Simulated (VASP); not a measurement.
# LuRu3C (Pm-3m) in VASP: notebook, part 2 of 2

VASP 6.6.1. Earlier steps stand in the parts before.

## (4) Single point, PBEsol+D4

INCAR

```
ALGO = Normal ; EDIFF = 1E-6
ENCUT = 520 ; GGA = PS
ISIF = 2 ; ISMEAR = -1
IVDW = 13 ; LASPH = True
LCHARG = False ; LREAL = False
LWAVE = False ; NBANDS = 44
NELM = 100 ; PREC = Accurate
SIGMA = 0.1
```

KPOINTS

```
k-points
0
Gamma
  4 4 4
```

POSCAR

```
LuRu3C
1.0
    4.1025000000      0.0000000000      0.0000000000
    0.0000000000      4.1025000000      0.0000000000
    0.0000000000      0.0000000000      4.1025000000
Lu Ru C
1 3 1
Direct
    0.5000000000      0.5000000000      0.5000000000
    0.5000000000      0.0000000000      0.0000000000
    0.0000000000      0.5000000000      0.0000000000
    0.0000000000      0.0000000000      0.5000000000
    0.0000000000      0.0000000000      0.0000000000
```

Potentials or basis: VASP PAW PBE potentials, release 64 (Lu, Ru_pv, C).

Launch:

```bash
$ cat potpaw_PBE.64/Lu/POTCAR potpaw_PBE.64/Ru_pv/POTCAR potpaw_PBE.64/C/POTCAR > POTCAR
$ mpirun -np 1 vasp_std > vasp.out
```

OUTCAR:

```text
EDIFF = 1E-6
   ENCUT = 520
   GGA = PS
   ISIF = 2
   ISMEAR = -1
   IVDW = 13
   LASPH = True
   LREAL = False
   NELM = 100
   PREC = Accurate

 ion  position               nearest neighbor table
   1  0.500  0.500  0.500-   2 2.90   3 2.90   4 2.90   2 2.90   3 2.90   2 2.90   4 2.90   2 2.90
                             3 2.90   4 2.90   3 2.90   4 2.90
   2  0.500  0.000  0.000-   5 2.05   5 2.05   4 2.90   1 2.90   1 2.90   4 2.90   1 2.90   3 2.90
                             1 2.90   3 2.90   4 2.90   3 2.90   4 2.90   3 2.90
   3  0.000  0.500  0.000-   5 2.05   5 2.05   4 2.90   1 2.90   1 2.90   4 2.90   2 2.90   4 2.90
                             2 2.90   4 2.90   1 2.90   2 2.90   1 2.90   2 2.90
   4  0.000  0.000  0.500-   5 2.05   5 2.05   3 2.90   1 2.90   2 2.90   3 2.90   2 2.90   1 2.90
                             3 2.90   3 2.90   1 2.90   2 2.90   2 2.90   1 2.90
   5  0.000  0.000  0.000-   2 2.05   3 2.05   4 2.05   4 2.05   3 2.05   2 2.05

  LATTYP: Found a simple cubic cell.
 ALAT       =     4.1025000000

  Lattice vectors:

 A1 = (   4.1025000000,   0.0000000000,   0.0000000000)
 A2 = (   0.0000000000,   4.1025000000,   0.0000000000)
 A3 = (   0.0000000000,   0.0000000000,   4.1025000000)

Analysis of symmetry for initial positions (statically):
=====================================================================
 Subroutine PRICEL returns:
 Original cell was already a primitive cell.

 Routine SETGRP: Setting up the symmetry group for a
 simple cubic supercell.

 Subroutine GETGRP returns: Found 48 space group operations
 (whereof 48 operations were pure point group operations)
 out of a pool of 48 trial point group operations.

The static configuration has the point symmetry O_h .

Analysis of symmetry for dynamics (positions and initial velocities):
=====================================================================
[... 120 lines left out ...]
     AMIX     =   0.40;   BMIX     =  1.00
     AMIX_MAG =   1.60;   BMIX_MAG =  1.00
  volume/ion in A,a.u.               =      13.81        93.19
  Fermi-wavevector in a.u.,A,eV,Ry     =   1.652389  3.122563 37.149214  2.730390
  Thomas-Fermi vector in A             =   2.741007
   LORBIT       =      0    0 simple, 1 ext, 2 COOP (PROOUT), +10 PAW based schemes
   GGA     = PS    functional components
   LHFCALC =     F    Hartree Fock is set to
   AEXX    =    0.0000 exact exchange contribution
   IVDW    =    13    specifies the selected vdW correction
   LEPSILON=     F    determine dielectric tensor
   LRPA    =     F    only Hartree local field effects (RPA)
 non-spin polarized calculation
  energy-cutoff  :      520.00
  volume of cell :       69.05
 maximum number of plane-waves:      1877
 NGX is ok and might be reduce to    32
   NGX = 15   NGY = 15   NGZ = 15

 number of electron      71.0000042 magnetization

 Free energy of the ion-electron system (eV)
  ---------------------------------------------------
  ext. energy  EPLUGINS =         0.00000000
  ---------------------------------------------------
  free energy    TOTEN  =       -46.42694068 eV

  energy without entropy =      -46.33694967  energy(sigma->0) =      -46.38194518

 E-fermi :   8.7485     XC(G=0): -13.5037

 val. band max:        8.7416535865   @ k =   0.5000   0.0000   0.0000
 cond. band min:       8.7662782492   @ k =   0.5000   0.5000   0.0000
 fundamental gap:      0.0246246627
 Fermi energy:         8.7485337718

 k-point     1 :       0.0000    0.0000    0.0000
  band No.  band energies     occupation
      1     -45.9454      2.00000
      2     -34.0170      2.00000
      3     -34.0170      2.00000
      4     -34.0170      2.00000
      5     -33.3961      2.00000
      6     -33.3961      2.00000
[... 459 lines left out ...]
     43      15.5140      0.00000
     44      15.5140      0.00000

------------------------ aborting loop because EDIFF is reached ----------------------------------------

  DFT-D4 for vdW energy calculation

  Edisp (eV):   -1.15071

  FORCE on cell =-STRESS in cart. coord.  units (eV):
  Direction    XX          YY          ZZ          XY          YZ          ZX
  --------------------------------------------------------------------------------------
  -------------------------------------------------------------------------------------
  Total      -2.62011    -2.62011    -2.62011     0.00000     0.00000    -0.00000
  in kB     -60.79742   -60.79742   -60.79742     0.00000     0.00000    -0.00000
  external pressure =      -60.80 kB  Pullay stress =        0.00 kB

 VOLUME and BASIS-vectors are now :
 -----------------------------------------------------------------------------
  energy-cutoff  :      520.00
  volume of cell :       69.05
      direct lattice vectors                 reciprocal lattice vectors
     4.102500000  0.000000000  0.000000000     0.243753809  0.000000000  0.000000000
     0.000000000  4.102500000  0.000000000     0.000000000  0.243753809  0.000000000
     0.000000000  0.000000000  4.102500000     0.000000000  0.000000000  0.243753809

 POSITION                                       TOTAL-FORCE (eV/Angst)
 -----------------------------------------------------------------------------------
      2.05125      2.05125      2.05125         0.000000      0.000000      0.000000
      2.05125      0.00000      0.00000         0.000000      0.000000      0.000000
      0.00000      2.05125      0.00000         0.000000      0.000000      0.000000
      0.00000      0.00000      2.05125         0.000000      0.000000      0.000000
      0.00000      0.00000      0.00000         0.000000      0.000000      0.000000
 -----------------------------------------------------------------------------------
    total drift:                                0.000000      0.000000     -0.000000

  FREE ENERGIE OF THE ION-ELECTRON SYSTEM (eV)
  ---------------------------------------------------
  free  energy   TOTEN  =       -47.5776541363 eV

  energy  without entropy=      -47.4876631283  energy(sigma->0) =      -47.53265863
```

OSZICAR:

```text
N       E                     dE             d eps       ncg     rms          rms(c)
DAV:   1     0.694589445861E+03    0.69459E+03   -0.36182E+04  1356   0.453E+03
DAV:   2     0.223930069340E+02   -0.67220E+03   -0.65019E+03  1128   0.869E+02
DAV:   3    -0.448401155419E+02   -0.67233E+02   -0.63769E+02  1072   0.159E+02
DAV:   4    -0.505235817637E+02   -0.56835E+01   -0.56009E+01  1344   0.395E+01
DAV:   5    -0.506945818015E+02   -0.17100E+00   -0.17060E+00  1188   0.566E+00    0.316E+01
DAV:   6    -0.469312329293E+02    0.37633E+01   -0.26777E+01  1084   0.407E+01    0.661E+00
DAV:   7    -0.464508987029E+02    0.48033E+00   -0.30172E+00  1256   0.443E+01    0.586E+00
DAV:   8    -0.464377333695E+02    0.13165E-01   -0.57889E-01  1180   0.377E+00    0.175E+00
DAV:   9    -0.464262320163E+02    0.11501E-01   -0.61466E-02  1224   0.351E+00    0.323E-01
DAV:  10    -0.464268698609E+02   -0.63784E-03   -0.62194E-03  1244   0.485E-01    0.115E-01
DAV:  11    -0.464269444350E+02   -0.74574E-04   -0.37447E-04  1260   0.179E-01    0.309E-02
DAV:  12    -0.464269418030E+02    0.26320E-05   -0.38732E-05  1296   0.111E-01    0.800E-03
DAV:  13    -0.464269406407E+02    0.11622E-05   -0.67880E-06  1036   0.759E-02    0.499E-03
DAV:  14    -0.464269406830E+02   -0.42317E-07   -0.16968E-06   700   0.992E-03
   1 F= -.47577654E+02 E0= -.47532659E+02  d E =-.899910E-01
```

stdout:

```text
POSCAR found type information on POSCAR LuRuC
 POSCAR found :  3 types and       5 ions
 scaLAPACK will be used
 -----------------------------------------------------------------------------
|                                                                             |
|                                                                             |
|     You enforced a specific xc type in the INCAR file but a different       |
|     I HOPE YOU KNOW WHAT YOU ARE DOING!                                     |
|                                                                             |
 -----------------------------------------------------------------------------

 LDA part: xc-table for (Slater+PW92), standard interpolation
 POSCAR, INCAR and KPOINTS ok, starting setup
 FFT: planning ... GRIDC
 FFT: planning ... GRID_SOFT
 FFT: planning ... GRID
 WAVECAR not read
 entering main loop
```

Wall time 30 s (1 thread of AMD EPYC 7R13 (Zen 3), shared host); peak memory 0.17 GiB.

What came out:

```
Free energy                : -47.5777 eV
Pressure                   : -6.1 GPa
Band gap on the k mesh     : none (metal or under the smearing width)
Dispersion energy per atom : -0.230 eV
```

Caveat: the k mesh is coarse (spacing up to 0.38 Å⁻¹), so the values aren't converged; the PAW data sets were made with another functional, which shifts forces and pressure a little; pairwise dispersion overbinds metals, which lowers pressure and volume. Spin-orbit coupling is left out, which matters for the levels of Lu.

## (5) Single point, PBEsol+D4

INCAR

```
SYSTEM = LuRu3C
  PREC = Accurate
  ENCUT = 520
  EDIFF = 1E-6
  ISMEAR = -1
  SIGMA = 0.1
  LREAL = .FALSE.
  LASPH = .TRUE.
  NELM = 100
  ALGO = Fast
  ISIF = 2
  LWAVE = .FALSE.
  LCHARG = .TRUE.
  GGA = PS
  IVDW = 13
  LELF = .TRUE.
  LVHAR = .TRUE.
  NBANDS = 44
```

KPOINTS

```
Automatic mesh
0
G
  5 5 5
  0 0 0
```

POSCAR is that of step 4.

Potentials or basis: VASP PAW PBE potentials, release 64 (Lu, Ru_pv, C).

Launch:

```bash
$ cat potpaw_PBE.64/Lu/POTCAR potpaw_PBE.64/Ru_pv/POTCAR potpaw_PBE.64/C/POTCAR > POTCAR
$ mpirun -np 1 vasp_std > vasp.out
```

OUTCAR:

```text
SYSTEM = LuRu3C
   PREC = Accurate
   ENCUT = 520
   EDIFF = 1E-6
   ISMEAR = -1
   LREAL = .FALSE.
   LASPH = .TRUE.
   NELM = 100
   ISIF = 2
   GGA = PS
   IVDW = 13

 ion  position               nearest neighbor table
   1  0.500  0.500  0.500-   2 2.90   3 2.90   4 2.90   2 2.90   3 2.90   2 2.90   4 2.90   2 2.90
                             3 2.90   4 2.90   3 2.90   4 2.90
[... 668 lines left out ...]
  Direction    XX          YY          ZZ          XY          YZ          ZX
  --------------------------------------------------------------------------------------
  -------------------------------------------------------------------------------------
  Total      -2.69867    -2.69867    -2.69867     0.00000    -0.00000     0.00000
  in kB     -62.62031   -62.62031   -62.62031     0.00000    -0.00000     0.00000
  external pressure =      -62.62 kB  Pullay stress =        0.00 kB

 VOLUME and BASIS-vectors are now :
 -----------------------------------------------------------------------------
  energy-cutoff  :      520.00
  volume of cell :       69.05
      direct lattice vectors                 reciprocal lattice vectors
     4.102500000  0.000000000  0.000000000     0.243753809  0.000000000  0.000000000
     0.000000000  4.102500000  0.000000000     0.000000000  0.243753809  0.000000000
     0.000000000  0.000000000  4.102500000     0.000000000  0.000000000  0.243753809

 POSITION                                       TOTAL-FORCE (eV/Angst)
 -----------------------------------------------------------------------------------
      2.05125      2.05125      2.05125         0.000000      0.000000      0.000000
      2.05125      0.00000      0.00000         0.000000      0.000000      0.000000
      0.00000      2.05125      0.00000         0.000000      0.000000      0.000000
      0.00000      0.00000      2.05125         0.000000      0.000000      0.000000
      0.00000      0.00000      0.00000         0.000000      0.000000      0.000000
 -----------------------------------------------------------------------------------
    total drift:                                0.000000      0.000000     -0.000000

  FREE ENERGIE OF THE ION-ELECTRON SYSTEM (eV)
  ---------------------------------------------------
  free  energy   TOTEN  =       -47.5325177311 eV

  energy  without entropy=      -47.4020989559  energy(sigma->0) =      -47.46730834
```

OSZICAR:

```text
N       E                     dE             d eps       ncg     rms          rms(c)
DAV:   1     0.683051345673E+03    0.68305E+03   -0.36454E+04  1380   0.455E+03
DAV:   2     0.230197871625E+02   -0.66003E+03   -0.63652E+03  1080   0.840E+02
DAV:   3    -0.445863226315E+02   -0.67606E+02   -0.64455E+02  1052   0.159E+02
DAV:   4    -0.505017398053E+02   -0.59154E+01   -0.58349E+01  1356   0.399E+01
[... 27 lines left out ...]
RMM:  32    -0.463817982828E+02   -0.24907E-05   -0.23655E-05   990   0.159E-02    0.104E-02
RMM:  33    -0.463818009991E+02   -0.27163E-05   -0.21709E-05   840   0.125E-02    0.151E-02
RMM:  34    -0.463818023115E+02   -0.13124E-05   -0.12701E-05   771   0.876E-03    0.179E-02
RMM:  35    -0.463818035962E+02   -0.12847E-05   -0.11538E-05   744   0.815E-03    0.192E-02
RMM:  36    -0.463818042778E+02   -0.68157E-06   -0.76645E-06   605   0.680E-03
   1 F= -.47532518E+02 E0= -.47467308E+02  d E =-.130419E+00
```

stdout:

```text
POSCAR found type information on POSCAR LuRuC
 POSCAR found :  3 types and       5 ions
 scaLAPACK will be used
 -----------------------------------------------------------------------------
|                                                                             |
|                                                                             |
|     You enforced a specific xc type in the INCAR file but a different       |
|     I HOPE YOU KNOW WHAT YOU ARE DOING!                                     |
|                                                                             |
 -----------------------------------------------------------------------------

 LDA part: xc-table for (Slater+PW92), standard interpolation
 POSCAR, INCAR and KPOINTS ok, starting setup
 FFT: planning ... GRIDC
 FFT: planning ... GRID_SOFT
 FFT: planning ... GRID
 WAVECAR not read
 entering main loop
WARNING in EDDRMM: call to ZHEGV failed, returncode =   6  3     17
WARNING in EDDRMM: call to ZHEGV failed, returncode =   8  4     40
```

Wall time 79 s (1 thread of AMD EPYC 7R13 (Zen 3), shared host); peak memory 0.17 GiB.

What came out:

```
Free energy                : -47.5325 eV
Pressure                   : -6.3 GPa
Band gap on the k mesh     : none (metal or under the smearing width)
Dispersion energy per atom : -0.230 eV
```

Levels at points of the mesh, in eV from the Fermi level:
| k point | band 31 | band 32 | band 33 | band 34 | band 35 | band 36 | band 37 | band 38 | band 39 | band 40 |
| --- | --- | --- | --- | --- | --- | --- | --- | --- | --- | --- |
| (0.00, 0.00, 0.00) | -1.22 | -1.22 | -1.22 | -0.46 | -0.46 | 1.35 | 1.43 | 1.43 | 1.43 | 5.01 |

Caveat: the PAW data sets were made with another functional, which shifts forces and pressure a little; pairwise dispersion overbinds metals, which lowers pressure and volume. The run has no spin-orbit coupling, so splittings on Lu are missing.

## (6) Summary

```csv
k mesh,mesh quality,gap on the mesh (eV),pressure (GPa)
7 × 7 × 7,not flagged,none,-6.0
6 × 6 × 6,not flagged,none,-5.8
4 × 4 × 4,coarse,none,-6.1
5 × 5 × 5,not flagged,none,-6.3
```

Alike in all rows: task single point; level PBEsol+D4; potentials or basis VASP PAW PBE potentials, release 64 (Lu, Ru_pv, C); no spin polarisation; cell as given; cutoff (eV) 520; smearing fermi-dirac 0.1 eV.

Caveats: some runs use coarse meshes; the PAW data sets were made with another functional, which shifts forces and pressure a little; pairwise dispersion overbinds metals, which lowers pressure and volume.

Total energies depend on the potentials used, so only differences within one code and one set of settings carry meaning.
